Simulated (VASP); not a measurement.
# HfCo (Pm-3m) in VASP: equation of state, part 2 of 2

VASP 6.6.1. The steps go on from the part before.

## 3. Equation of state, PBE, collinear spin, ferromagnetic start, 15.20 Å³/atom (volume scaled by 0.96)

Contents of INCAR:

```
PREC = Accurate ; ENCUT = 520
EDIFF = 1E-7 ; ISMEAR = -1
SIGMA = 0.05 ; LREAL = False
LASPH = True ; NELM = 100
ALGO = Normal ; ISIF = 2
LWAVE = False ; LCHARG = False
ISPIN = 2 ; MAGMOM = 0 2
LORBIT = 11 ; LMAXMIX = 4
GGA = PE ; NBANDS = 20
```

Contents of KPOINTS:

```
Automatic mesh
0
Gamma
  8 8 8
```

Contents of POSCAR:

```
HfCo
1.0
    3.1212380013      0.0000000000      0.0000000000
    0.0000000000      3.1212380013      0.0000000000
    0.0000000000      0.0000000000      3.1212380013
Hf Co
1 1
Direct
    0.5000000000      0.5000000000      0.5000000000
    0.0000000000      0.0000000000      0.0000000000
```

Potentials or basis: VASP PAW PBE potentials, release 64 (Hf_pv, Co).

Run with:

```
cat potpaw_PBE.64/Hf_pv/POTCAR potpaw_PBE.64/Co/POTCAR > POTCAR
mpirun -np 1 vasp_std > vasp.out
```

It took 33 s on 1 thread of Intel Xeon Platinum 8559C (Emerald Rapids), shared host; peak memory 0.17 GiB.

Results (log left out):

| Item | Value |
| --- | --- |
| Free energy | -17.7350 eV |
| Pressure | 4.0 GPa |
| Band gap on the k mesh | none (metal or under the smearing width) |
| Net moment | 0.00 μB per cell |
| Valence electrons inside the program's atomic spheres | Hf 8.53; Co 8.35 |

Caveat: the starting moments collapsed, and a magnetic state may lie lower.

## 4. Equation of state, PBE, collinear spin, ferromagnetic start, 15.52 Å³/atom (volume scaled by 0.98)

Contents of INCAR:

```
  PREC = Accurate
  ENCUT = 520
  EDIFF = 1E-7
  ISMEAR = -1
  SIGMA = 0.05
  LREAL = False
  LASPH = True
  NELM = 120
  ALGO = Normal
  ISIF = 2
  LWAVE = False
  LCHARG = False
  ISPIN = 2
  MAGMOM = 0 2
  LORBIT = 11
  LMAXMIX = 4
  GGA = PE
  NBANDS = 20
```

KPOINTS is that of step 3.

Contents of POSCAR:

```
HfCo
1.0
    3.1427644608      0.0000000000      0.0000000000
    0.0000000000      3.1427644608      0.0000000000
    0.0000000000      0.0000000000      3.1427644608
Hf Co
1 1
Direct
    0.5000000000      0.5000000000      0.5000000000
    0.0000000000      0.0000000000      0.0000000000
```

Run with:

```
cat potpaw_PBE.64/Hf_pv/POTCAR potpaw_PBE.64/Co/POTCAR > POTCAR
mpirun -np 1 vasp_std > vasp.out
```

Wall time 36 s (1 thread of Intel Xeon Platinum 8559C (Emerald Rapids), shared host); peak memory 0.16 GiB.

Results (log left out):

```yaml
Free_energy: -17.7437 eV
Pressure: 0.4 GPa
Band_gap_on_the_k_mesh: none (metal or under the smearing width)
Net_moment: 0.00 μB per cell
Valence_electrons_inside_the_program's_atomic_spheres: Hf 8.47; Co 8.31
```

Caveat: the starting moments collapsed, and a magnetic state may lie lower.

## 5. Equation of state, PBE, collinear spin, ferromagnetic start, 16.15 Å³/atom (volume scaled by 1.02)

INCAR, as its differences from that of step 4:

```diff
@@ -7,3 +7,3 @@
   LASPH = True
-  NELM = 120
+  NELM = 100
   ALGO = Normal
```

KPOINTS is that of step 4.

Contents of POSCAR:

```
HfCo
1.0
    3.1849542530      0.0000000000      0.0000000000
    0.0000000000      3.1849542530      0.0000000000
    0.0000000000      0.0000000000      3.1849542530
Hf Co
1 1
Direct
    0.5000000000      0.5000000000      0.5000000000
    0.0000000000      0.0000000000      0.0000000000
```

Run with:

```
cat potpaw_PBE.64/Hf_pv/POTCAR potpaw_PBE.64/Co/POTCAR > POTCAR
mpirun -np 1 vasp_std > vasp.out
```

Wall time 42 s (1 thread of Intel Xeon Platinum 8559C (Emerald Rapids), shared host); peak memory 0.17 GiB.

Results (log left out):

```
Free energy                                           : -17.7220 eV
Pressure                                              : -5.7 GPa
Band gap on the k mesh                                : none (metal or under the smearing width)
Net moment                                            : -0.03 μB per cell
Site moments                                          : Hf +0.00; Co -0.04 μB
Valence electrons inside the program's atomic spheres : Hf 8.38; Co 8.25
```

Caveat: the starting moments collapsed, and a magnetic state may lie lower.

## 6. Equation of state, PBE, collinear spin, ferromagnetic start, 16.47 Å³/atom (volume scaled by 1.04)

Contents of INCAR:

```
PREC = Accurate
ENCUT = 520
EDIFF = 1E-7
ISMEAR = -1
SIGMA = 0.05
LREAL = False
LASPH = True
NELM = 100
ALGO = Normal
ISIF = 2
LWAVE = False
LCHARG = False
ISPIN = 2
MAGMOM = 0 2
LORBIT = 11
LMAXMIX = 4
GGA = PE
NBANDS = 20
```

Contents of KPOINTS:

```
regular mesh
0
Gamma
  8 8 8
```

Contents of POSCAR:

```
HfCo
1.0
    3.2056363537      0.0000000000      0.0000000000
    0.0000000000      3.2056363537      0.0000000000
    0.0000000000      0.0000000000      3.2056363537
Hf Co
1 1
Direct
    0.5000000000      0.5000000000      0.5000000000
    0.0000000000      0.0000000000      0.0000000000
```

Potentials or basis: VASP PAW PBE potentials, release 64 (Hf_pv, Co).

Run with:

```
cat potpaw_PBE.64/Hf_pv/POTCAR potpaw_PBE.64/Co/POTCAR > POTCAR
mpirun -np 1 vasp_std > vasp.out
```

Run time: 31 s. Hardware: 1 thread of Intel Xeon Platinum 8559C (Emerald Rapids), shared host; peak memory 0.17 GiB.

Results (log left out):

| Quantity | Value |
| --- | --- |
| Free energy | -17.6940 eV |
| Pressure | -8.2 GPa |
| Band gap on the k mesh | none (metal or under the smearing width) |
| Net moment | -0.19 μB per cell |
| Site moments | Hf +0.03; Co -0.24 μB |
| Valence electrons inside the program's atomic spheres | Hf 8.34; Co 8.22 |

## 7. Equation of state, PBE, collinear spin, ferromagnetic start

This step only gathers the single runs of the series.

Results:

- Equilibrium volume: 15.56 Å³/atom
- Bulk modulus: 165 GPa
- Pressure derivative of the bulk modulus: 3.8

Energy against volume, from the lowest point:
```csv
volume (Å³/atom),energy (meV/atom)
14.887,16.18
15.204,4.36
15.520,0.00
15.837,2.38
16.154,10.84
16.471,24.88
```

Caveat: the fit is doubtful: noisy points or a state that changes with volume. Spin-orbit coupling is left out, which matters for the levels of Hf.
